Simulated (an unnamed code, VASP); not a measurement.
# Cross-check of ZnGeP2 between VASP and the unnamed code, part 2 of 2

One calculation is typed for both programs; each brings its own data sets. How far apart do they land? The cell is taken from a series of runs on this material, whose earlier steps may have relaxed, scaled, displaced or heated it; both programs get it as it stands.

VASP 6.6.1 and the unnamed code.

So far: Starting point; VASP: relaxation of cell and atoms, LDA.

### Step 3. The unnamed code: relaxation of cell and atoms, LDA

Level of this step: the unnamed code beside VASP: Kohn-Sham DFT, plane waves, LDA (unnamed code).

The unnamed code runs on its default PAW (the set named soft_2) files.

The same cell, functional (in two slightly different forms), mesh and smearing now go to the unnamed code, which takes its cutoff from its data sets.

File input.yaml:

```yaml
crystal:
  lattice:
    - [3.7693396932, 0.0, 0.0]
    - [0.0, 3.7693396932, 0.0]
    - [0.0, 0.0, 5.3947004286]
  atoms:
    - { symbol: Zn, position: [0.0, 0.0, 0.0] }
    - { symbol: Ge, position: [0.5, 0.5, 0.5] }
    - { symbol: P, position: [0.0, 0.5, 0.2436769429] }
    - { symbol: P, position: [0.5, 0.0, 0.7563230571] }
kpoints:
  mp_grid: { grid: [10, 10, 8] }
hamiltonian:
  xc: lda
scf:
  occupations: { method: gaussian, width: 0.01 }
output:
  forces: true
  stress: true
  eigenvalues: true
  write_density: true
  write_potential: true
  elf: true
  volumetric_format: npy
relax:
  adjacent_minimum: "off"
  f_tol: 0.005
  max_steps: 80
  cell: { stress_tol: 0.05 }
```

On the command line:

```console
> dft run input.yaml --threads 2 --pin off --max-ram 5120MiB --backend cpu --events-out ev --progress --plain --runs-dir out
```

Numbers of over 12 decimals in the logs are rounded to 6 here.

Log:

```text
Engine: dft, aarch64-unknown-linux-gnu
Pseudopotentials: kind: paw
Pseudopotential: Zn, paw, valence charge 12, recommended cutoff 420 eV (normal), Zn.paw
Pseudopotential: Ge, paw, valence charge 14, recommended cutoff 420 eV (normal), Ge.paw
Pseudopotential: P, paw, valence charge 5, recommended cutoff 420 eV (normal), P.paw
Functional definition: SPW92
  exchange = slater_x
  correlation = pw_c
Crystal: 4 atoms, lattice volume = 76.647 Å³
Basis set: ecut = 420 eV, 1475 PW (Γ)
Bands: 22, of which v1, the nominal top of the filled ones, is band 18 counted from 1 (17 counted from 0)
Symmetry: 8 space group operations
Space group: P-4m2 (ITA 115), of the structure as read, at distance tolerance 4.2e-5 Å
k-points: 105 of 800 (time reversal used)
Non-local potential: Zn, projectors of the file, l = 0: 2, l = 1: 2, l = 2: 3, l = 3: 1
Non-local potential: Ge, projectors of the file, l = 0: 2, l = 1: 2, l = 2: 3, l = 3: 1
Non-local potential: P, projectors of the file, l = 0: 2, l = 1: 2, l = 2: 2
PAW form: soft (Blöchl's): semilocal exchange-correlation on the pseudo side does not see the compensation charge
PAW frozen core: Zn, regenerated for the run's functional, and the local potential with it (the file was generated under x = pbe(κ = 0.804, μ = 0.219515), c = pbe(β = 0.066725))
PAW frozen core: Ge, regenerated for the run's functional, and the local potential with it (the file was generated under x = pbe(κ = 0.804, μ = 0.219515), c = pbe(β = 0.066725))
PAW frozen core: P, regenerated for the run's functional, and the local potential with it (the file was generated under x = pbe(κ = 0.804, μ = 0.219515), c = pbe(β = 0.066725))
PAW one-centre angular grid: Zn, 590 points (default); XC on 64 Gauss nodes
PAW one-centre angular grid: Ge, 590 points (default); XC on 64 Gauss nodes
PAW one-centre angular grid: P, 110 points (default); XC on 64 Gauss nodes
Initial density: superposition of atomic densities (neutral atoms: chi_scale 0, normalization atom), corrected by the library's trained network
Initial wavefunctions: pseudopotential atomic-orbital guess
Functional: x = slater, c = lda
SCF iter   1: F=—  HF=-8914.674216 eV  |F-HF|=—  |Δ(HF+E_count)|=         —  Δρ=5.29e-3  dr2=1.64e-2  ethr=1.77e-3  ⟨swp⟩=7.0  Hψ=12568  notcnv=0
preconditioner: auto → Resta (q_TF=auto, 2.405 Å⁻¹)  ε∞=4.0  [insulator: Δε(μ)=0.101 eV  Ē_g=14.638 eV  σ=0.010 eV  W_gap=1.00  n_scr=20 (ndim 8)  ℏωp=25.4 eV  f_vac=0.003  D(μ)=0.00/eV (n_scr^D=0)  ε∞_Penn≈4.0]
SCF iter   2: F=—  HF=-8914.667922 eV  |F-HF|=—  |Δ(HF+E_count)|=   6.29e-3  Δρ=2.74e-3  dr2=4.47e-3  ethr=4.57e-5  ⟨swp⟩=2.2  Hψ=4090  notcnv=0
SCF iter   3: F=—  HF=-8914.667293 eV  |F-HF|=—  |Δ(HF+E_count)|=   6.29e-4  Δρ=1.79e-3  dr2=1.41e-3  ethr=1.24e-5  ⟨swp⟩=3.0  Hψ=4854  notcnv=0
SCF iter   4: F=—  HF=-8914.666543 eV  |F-HF|=—  |Δ(HF+E_count)|=   7.49e-4  Δρ=3.15e-4  dr2=5.28e-5  ethr=3.92e-6  ⟨swp⟩=2.3  Hψ=4084  notcnv=0
SCF iter   5: F=—  HF=-8914.666544 eV  |F-HF|=—  |Δ(HF+E_count)|=   7.03e-7  Δρ=2.38e-4  dr2=2.46e-5  ethr=1.47e-7  ⟨swp⟩=2.0  Hψ=4262  notcnv=0
SCF iter   6: F=—  HF=-8914.666514 eV  |F-HF|=—  |Δ(HF+E_count)|=   2.97e-5  Δρ=4.91e-5  dr2=1.78e-6  ethr=6.84e-8  ⟨swp⟩=2.0  Hψ=4118  notcnv=0
SCF iter   7: F=—  HF=-8914.666513 eV  |F-HF|=—  |Δ(HF+E_count)|=   9.73e-7  Δρ=1.97e-5  dr2=1.79e-7  ethr=4.94e-9  ⟨swp⟩=2.0  Hψ=4198  notcnv=0
SCF iter   8: F=-8914.666513 eV  HF=-8914.666513 eV  |F-HF|=2.12e-8  |Δ(HF+E_count)|=   5.74e-8  Δρ=6.54e-6  dr2=2.11e-8  ethr=2.78e-10  ⟨swp⟩=10.0  Hψ=17300  notcnv=0
SCF 1 converged in 8 iterations: F = -8914.666513 eV  dr2 = 2.11e-8
  greatest PAW one-centre occupation: 0.998 electrons in one spin orbital (limit 2), on the Ge atom at site 1 (counted from 0), in its partial waves of l = 2
relax step   1: F+E_penalty+E_count = -8914.66651327 eV  Δ(F+E_penalty+E_count) = +0.000e0 eV  max|allowed force component| = 1.664e-3 eV/Å  Δτ_max = 0.0000 Å  P = -0.022 GPa  Ω = 76.647 Å³  (8 SCF iters, dr2 threshold 1.00e-7 eV, accepted)
Initial density: handed on by an earlier stage of this run
Initial wavefunctions: pseudopotential atomic-orbital guess (no wavefunctions were taken with the density)
iter 1 solved again at ethr=1.93e-7 eV; its pass at ethr=3.10e-3 eV (dr2=6.96e-5 eV) is discarded
SCF iter   1: F=—  HF=-8914.666515 eV  |F-HF|=—  |Δ(HF+E_count)|=         —  Δρ=6.60e-6  dr2=2.10e-8  ethr=1.93e-7  ⟨swp⟩=4.0  Hψ=19663  notcnv=0
eigensolver tolerance schedule: the retry pair's looser diagonalisation over-reported the residual by 3321.62 of it (diagonalisation noise at 0.26 of the residual, at the tolerance the schedule requests for it); recorded, not acted on — ethr = c·dr2/N_el stays at c = 1.0e-1
preconditioner: auto → Resta (q_TF=auto, 2.405 Å⁻¹)  ε∞=4.0  [insulator: Δε(μ)=0.114 eV  Ē_g=14.624 eV  σ=0.010 eV  W_gap=1.00  n_scr=20 (ndim 8)  ℏωp=25.4 eV  f_vac=0.002  D(μ)=0.00/eV (n_scr^D=0)  ε∞_Penn≈4.0]
SCF iter   2: F=—  HF=-8914.666513 eV  |F-HF|=—  |Δ(HF+E_count)|=   1.51e-6  Δρ=2.24e-6  dr2=4.80e-9  ethr=5.82e-11  ⟨swp⟩=3.1  Hψ=5184  notcnv=0
SCF iter   3: F=—  HF=-8914.666513 eV  |F-HF|=—  |Δ(HF+E_count)|=  3.27e-11  Δρ=1.79e-6  dr2=2.19e-9  ethr=1.33e-11  ⟨swp⟩=2.0  Hψ=3288  notcnv=0
SCF iter   4: F=—  HF=-8914.666513 eV  |F-HF|=—  |Δ(HF+E_count)|=  3.42e-10  Δρ=7.90e-7  dr2=4.98e-10  ethr=6.09e-12  ⟨swp⟩=2.1  Hψ=3138  notcnv=0
SCF iter   5: F=-8914.666513 eV  HF=-8914.666513 eV  |F-HF|=3.64e-12  |Δ(HF+E_count)|=  1.64e-11  Δρ=2.09e-7  dr2=3.23e-11  ethr=1.00e-12  ⟨swp⟩=6.5  Hψ=13961  notcnv=0
SCF 2 converged in 5 iterations: F = -8914.666513 eV  dr2 = 3.23e-11
relax step   2: F+E_penalty+E_count = -8914.66651328 eV  Δ(F+E_penalty+E_count) = -1.451e-8 eV  max|allowed force component| = 1.676e-3 eV/Å  Δτ_max = 0.0000 Å  P = -0.023 GPa  Ω = 76.647 Å³  stress off target by 2.63e-2 GPa  SCF on the basis re-selected at this cell (its energy is not comparable with the rows above)  (5 SCF iters)
basis re-selected at this cell: Δ(F+E_penalty+E_count) = -1.451e-8 eV, ΔP = -0.000 GPa vs the last step (what re-selecting the basis moved, of the pressure what is left beyond the Pulay correction that the steps carried, after the strain that the cell walked since its last selection, with what the two solves' SCF thresholds leave and, on support functions, any second-order correction that the steps lacked; it is no m [...]
SCF converged after 5 iterations
Free energy (F): -8914.666513 eV
Harris-Foulkes:  -8914.666513 eV  (|F-HF|=3.64e-12)
Internal energy: -8914.666513 eV  (E = F + TS)
E sigma→0 (E₀):  -8914.666513 eV
Fermi energy:    7.891060 eV
--- Per-component energies (eV) ---
  E_band       = -135.589277
  E_kinetic    = 386.351465
  E_local      = -4580.917870  (includes V_loc(G=0)·N_el)
  E_nonlocal   = 1105.690822
  E_hartree    = 1960.815880
  E_xc         = -335.044804
  E_vxc        = -242.850076  (∫ρ·V_xc dr)
  E_paw        = -4774.139591  (= ΣΔE_a)
  E_vpaw       = -725.495500  (= ΣTr[D̂ρ^β])
  E_aug_tail   = -0.000088  (compensation charges beyond the density's cutoff)
  E_ewald      = -2681.122498
  E_core_change = 3.700171  (= ΣΔE_core)
  E_smearing   = -0.000000  (= −TS)
  E_closure    = -0.000000  (closes the sum)
  Σ components = -8914.666513   (vs F -8914.666513, Δ=0.00e0)
--- Forces (eV/Å), atoms counted from 1 ---
  atom   1  Zn    -0.00000000     0.00000000     0.00000000
  atom   2  Ge     0.00000000     0.00000000     0.00000000
  atom   3  P      0.00000000     0.00000000    -0.00167637
  atom   4  P      0.00000000     0.00000000     0.00167637
  max |Σ_I F_I| component: 4.16e-17 eV/Å
--- Stress (GPa, compression-positive) ---
       -0.020756       0.000000      -0.000000
        0.000000      -0.020756       0.000000
       -0.000000       0.000000      -0.026287
  P = ⅓ Tr σ = -0.0226 GPa (-0.226 kbar)
--- Band table (eV; the first three rows and the last of 105) ---
  k-point 0: bands = [... 14 lower, 4.3612, 7.6266, 7.8342, 7.8342, 8.1376, 8.5999, 10.5642, 11.0174]
  k-point 1: bands = [... 14 lower, 4.4230, 6.9550, 7.6079, 7.6079, 8.4470, 8.7377, 10.8788, 11.3197]
  k-point 2: bands = [... 14 lower, 4.5942, 5.9562, 7.1222, 7.1222, 8.5641, 9.0625, 11.2197, 11.5903]
  k-point 104: bands = [... 14 lower, 3.1509, 3.7391, 3.7391, 4.3171, 11.0535, 11.8287, 11.8287, 12.7762]
--- Relaxed structure (1 steps of the walk, 1 accepted, 1 SCFs on fresh bases) ---
  F+E_penalty+E_count = -8914.66651328 eV   max|allowed force component| = 1.676e-3 eV/Å   (the final SCF, on the basis selected at the relaxed cell)
  cell:  # Å, volume = 76.6475 Å³
    - [3.7693396932, 0.0, 0.0]
    - [0.0, 3.7693396932, 0.0]
    - [0.0, 0.0, 5.3947004286]
  atoms:
    - { symbol: Zn, position: [0.0, 0.0, 0.0] }
    - { symbol: Ge, position: [0.5, 0.5, 0.5] }
    - { symbol: P, position: [0.0, 0.5, 0.243677] }
    - { symbol: P, position: [0.5, 0.0, 0.7563230571] }
```

Elapsed: 25 s, on 2 threads of Arm Neoverse V1, shared host; peak memory 0.44 GiB.

In the SCF lines HF is the Harris–Foulkes energy and dr2 the Hartree energy of the density residual, in eV; the loop may stop once dr2 is under the threshold and the program's other checks hold. Hψ counts applications of the Hamiltonian.

### Step 4. Comparison

Known differences besides the potentials themselves: the two LDA forms differ slightly; the cutoff is 420 eV in the unnamed code and 500 eV in VASP; VASP's log shows a relativistic correction to its local exchange, the unnamed code's none; the unnamed code adds a Pulay correction to the stress that steers its cell, VASP none. Total energies have different zeros and are not compared.

Both answers:

| quantity | unnamed code | VASP | difference |
| --- | --- | --- | --- |
| volume (Å³) | 76.65 | 76.74 | -0.12 % |
| edge a after relaxation, in the typed setting (Å) | 3.769 | 3.771 | -0.04 % |
| edge c after relaxation, in the typed setting (Å) | 5.395 | 5.397 | -0.04 % |

### Step 5. What came out

```yaml
difference_in_volume_relaxation_of_cell_and_atoms_lda: -0.12 %
```

The difference in volume is -0.12 % (relaxation of cell and atoms, LDA), within the 1.2 % picked in this series as the mark of a large difference, as far as the stopping tolerances let one tell. Such differences can come from data sets, numerical settings and the points named under the comparisons, not from the functional's error against experiment.

[Lines on the potential files, build, host, timing and source positions are cut from VASP's logs without a mark.]

[Logs are printed without paths, hosts, clocks, repeated set-up lines and the standing remarks that a program may print on its own settings, such as how far it seeks lower states.]

[Hosts, paths, dates, database ids (printed as entryN), source tags and the programs' standing remarks are cut or masked in the printed files.]

[VASP runs that did not converge can be left out without a line of their own.]
